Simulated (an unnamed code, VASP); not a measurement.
# BiTeI: VASP beside the unnamed code, part 2 of 2

Aim: how closely do two programs agree when they are given the same cell, functional and k mesh? The cell is taken from a series of VASP runs on this material, whose earlier steps may have relaxed, scaled or displaced it; both programs get it as it stands.

VASP 6.6.1 and the unnamed code.

So far. Step 4 (Differences): The walks stopped with 0.00 GPa left in the unnamed code and 0.00 GPa in VASP; each walk ends within a tolerance, so the volume difference is uncertain by about these residues over the bulk modulus, most in soft cells.

**5. The unnamed code: relaxation of cell and atoms, PBE**

Level of this step: the unnamed code beside VASP: Kohn-Sham DFT, plane waves, PBE (unnamed code).

The relaxed volume is the usual yardstick between codes: its relative difference is about their pressure difference at one cell divided by the bulk modulus. The cell compared in this pair holds 128.05 Å³, against 107.10 Å³ for the pair before.

The cell is taken from a series of VASP runs on this material, whose earlier steps may have relaxed, scaled or displaced it; both programs get it as it stands.

Contents of input.yaml:

```yaml
crystal:
  lattice:
    - [4.4268983939, 0.0, 0.0]
    - [-2.213449197, 3.8338064691, 0.0]
    - [0.0, 0.0, 7.5447328296]
  atoms:
    - { symbol: Bi, position: [0.0, 0.0, 0.9228939046] }
    - { symbol: I, position: [0.3333333333, 0.6666666667, 0.1990970285] }
    - { symbol: Te, position: [0.6666666667, 0.3333333333, 0.6973090569] }
hamiltonian:
  xc: pbe
  pseudopotentials: { kind: paw }
kpoints:
  mp_grid: { grid: [8, 8, 4] }
scf:
  occupations: { method: gaussian, width: 0.03 }
relax:
  f_tol: 0.01
  max_steps: 60
  cell: { stress_tol: 0.05 }
output:
  forces: true
  stress: true
  write_density: true
  write_potential: true
  elf: true
  volumetric_format: npy
```

Run with:

```bash
$ dft run input.yaml --threads 4 --pin off --max-ram 9216MiB --backend cpu --events-out ev --progress --plain --runs-dir out
```

Numbers of over 12 decimals in the logs are rounded to 6 here.

Log:

```text
[...]
Crystal: 3 atoms, lattice volume = 128.048 Å³
Basis set: ecut = 420 eV, 2515 PW (Γ), exchange–correlation on 60×60×108 points (8 copies of the dense FFT grid, shifted against one another)
Bands: 29, of which v1, the nominal top of the filled ones, is band 24 counted from 1 (23 counted from 0)
Symmetry: 6 space group operations
[...]
--- Relaxed structure (3 steps of the walk, 3 accepted, 1 SCFs on fresh bases) ---
[...]
cell:  # Å, volume = 128.2051 Å³
    - [4.427812, 2.8873674685542225e-11, 2.889894717843197e-19]
    - [-2.213906, 3.834597, -1.4449473589052804e-19]
    - [4.925227916189445e-19, 0, 7.550860]
  atoms:
    - { symbol: Bi, position: [0, 0, 0.922810] }
    - { symbol: I, position: [0.333333, 0.666667, 0.198716] }
    - { symbol: Te, position: [0.666667, 0.333333, 0.697773] }
[key lines of the parts left out:]
SCF converged after 7 iterations
Free energy (F): -26890.547756 eV
Fermi energy:    6.078690 eV
P = ⅓ Tr σ = 0.0072 GPa (0.072 kbar)
```

Run time: 14 s. Hardware: 4 threads of Arm Neoverse V2, shared host; peak memory 0.5 GiB.

**6. VASP: relaxation of cell and atoms, PBE**

The same cell, functional, mesh and smearing now go to VASP, with its own data sets and cutoff.

Contents of INCAR:

```
SYSTEM = BiTeI
PREC = Accurate
ENCUT = 450
EDIFF = 1E-07
NELM = 100
ISMEAR = 0
SIGMA = 0.03
LREAL = .FALSE.
ALGO = Normal
GGA = PE
NBANDS = 20
LORBIT = 11
LWAVE = .FALSE.
LCHARG = .FALSE.
KPAR = 2
IBRION = 2
NSW = 50
ISIF = 3
EDIFFG = -0.002
```

Contents of POSCAR:

```
BiTeI
1.0
    4.4268983939      0.0000000000      0.0000000000
   -2.2134491970      3.8338064691      0.0000000000
    0.0000000000      0.0000000000      7.5447328296
Bi I Te
1 1 1
Direct
    0.0000000000      0.0000000000      0.9228939046
    0.3333333333      0.6666666667      0.1990970285
    0.6666666667      0.3333333333      0.6973090569
```

Contents of KPOINTS:

```
Automatic mesh
0
Gamma
8 8 4
0 0 0
```

PAW data sets: Bi_d, I and Te (PBE family, release 64).

Run with:

```bash
$ mpirun -np 2 vasp_std
```

Log:

```text
[banner, memory and clock lines left out]
running    2 mpi-ranks, on    1 nodes
[...]
LDA part: xc-table for (Slater+PW92), standard interpolation
 POSCAR, INCAR and KPOINTS ok, starting setup
[...]
entering main loop
       N       E                     dE             d eps       ncg     rms          rms(c)
DAV:   1     0.205907810698E+03    0.20591E+03   -0.10892E+04  1400   0.119E+03
DAV:   2     0.841567022662E+01   -0.19749E+03   -0.19144E+03  1600   0.287E+02
DAV:   3    -0.934134908215E+01   -0.17757E+02   -0.17606E+02  1700   0.979E+01
DAV:   4    -0.989875092617E+01   -0.55740E+00   -0.55699E+00  1868   0.201E+01
[...]
DAV:  13    -0.967454706720E+01   -0.23197E-06   -0.18217E-06  1640   0.844E-03    0.184E-03
DAV:  14    -0.967454717882E+01   -0.11162E-06   -0.17379E-07  1264   0.233E-03    0.106E-03
DAV:  15    -0.967454721058E+01   -0.31763E-07   -0.87845E-08  1292   0.156E-03
   1 F= -.96745472E+01 E0= -.96745472E+01  d E =-.967455E+01
[... from here on, the cycles between the ionic steps are left out ...]
   2 F= -.96745480E+01 E0= -.96745480E+01  d E =-.820627E-06
   3 F= -.96745483E+01 E0= -.96745483E+01  d E =-.105010E-05
   4 F= -.96745490E+01 E0= -.96745490E+01  d E =-.729577E-06
   7 F= -.96745604E+01 E0= -.96745604E+01  d E =-.121605E-04
   8 F= -.96745678E+01 E0= -.96745678E+01  d E =-.195729E-04
   9 F= -.96745654E+01 E0= -.96745654E+01  d E =-.171083E-04
  10 F= -.96745697E+01 E0= -.96745697E+01  d E =-.214804E-04
  11 F= -.96745705E+01 E0= -.96745705E+01  d E =-.804104E-06
  12 F= -.96745728E+01 E0= -.96745728E+01  d E =-.302916E-05
  13 F= -.96745755E+01 E0= -.96745755E+01  d E =-.572831E-05
  14 F= -.96745758E+01 E0= -.96745758E+01  d E =-.609497E-05
  15 F= -.96745774E+01 E0= -.96745774E+01  d E =-.153717E-05
  16 F= -.96745807E+01 E0= -.96745807E+01  d E =-.484964E-05
  17 F= -.96745835E+01 E0= -.96745835E+01  d E =-.761564E-05
[...]
reached required accuracy - stopping structural energy minimisation
```

Parts of OUTCAR (step 6):

```text
  Total        0.0024472      0.0024472      0.0032096     -0.0000000     -0.0000000     -0.0000000
  in kB        0.0304805      0.0304805      0.0399763     -0.0000000     -0.0000000     -0.0000000
  external PRESSURE =       0.0336457 kB  Pullay stress =       0.0000000 kB

 POSITION                                       TOTAL-FORCE (eV/Angst)
 -----------------------------------------------------------------------------------
     -0.00000     -0.00000      6.99616        -0.000000     -0.000000      0.000829
     -0.00000      2.55579      1.49953        -0.000000     -0.000000      0.000239
      2.21337      1.27789      5.29415         0.000000      0.000000     -0.001068
 -----------------------------------------------------------------------------------
    total drift:                               -0.000000     -0.000000     -0.000206

  FREE ENERGIE OF THE ION-ELECTRON SYSTEM (eV)
  ---------------------------------------------------
  free  energy   TOTEN  =        -9.6745834516 eV

  energy  without entropy=       -9.6745834516  energy(sigma->0) =       -9.67458345

[... 2 parts as in an earlier step ...]

[... 2 further parts left out ...]
[key lines of the parts left out:]
E-fermi :   3.1332
```

**7. Comparison**

What differs besides the data sets and the points named for the pairs above, as far as they apply: VASP leaves aspherical gradient terms in its spheres out (LASPH is not set), the unnamed code keeps them. Total energies have different zeros and are not compared.

Compared:

```csv
quantity,unnamed code,VASP,difference
volume (Å³),128.21,128.63,-0.33 %
"edge a after relaxation, in the typed setting (Å)",4.428,4.427,+0.02 %
"edge c after relaxation, in the typed setting (Å)",7.551,7.580,-0.38 %
```

The walks stopped with 0.01 GPa left in the unnamed code and 0.00 GPa in VASP; each walk ends within a tolerance, so the volume difference is uncertain by about these residues over the bulk modulus, most in soft cells.

**8. What came out**

| Item | Value |
| --- | --- |
| difference in volume (relaxation of cell and atoms, LDA) | -0.18 % |
| difference in edge c after relaxation, in the typed setting (relaxation of cell and atoms, PBE) | -0.38 % |

**Reading.** The difference in edge c after relaxation, in the typed setting is -0.38 % (relaxation of cell and atoms, PBE), within the 1.2 % picked in this series as the mark of a large difference, as far as the stopping tolerances let one tell. Such differences can come from data sets, numerical settings and the points named under the comparisons, not from the functional's error against experiment.

[Lines on the potential files, build, host, timing and source positions are cut from VASP's logs without a mark.]

[Logs are printed without paths, hosts, clocks, repeated set-up lines and the standing remarks that a program may print on its own settings, such as how far it seeks lower states.]

[Hosts, paths, dates, database ids (printed as entryN), source tags and the programs' standing remarks are cut or masked in the printed files.]
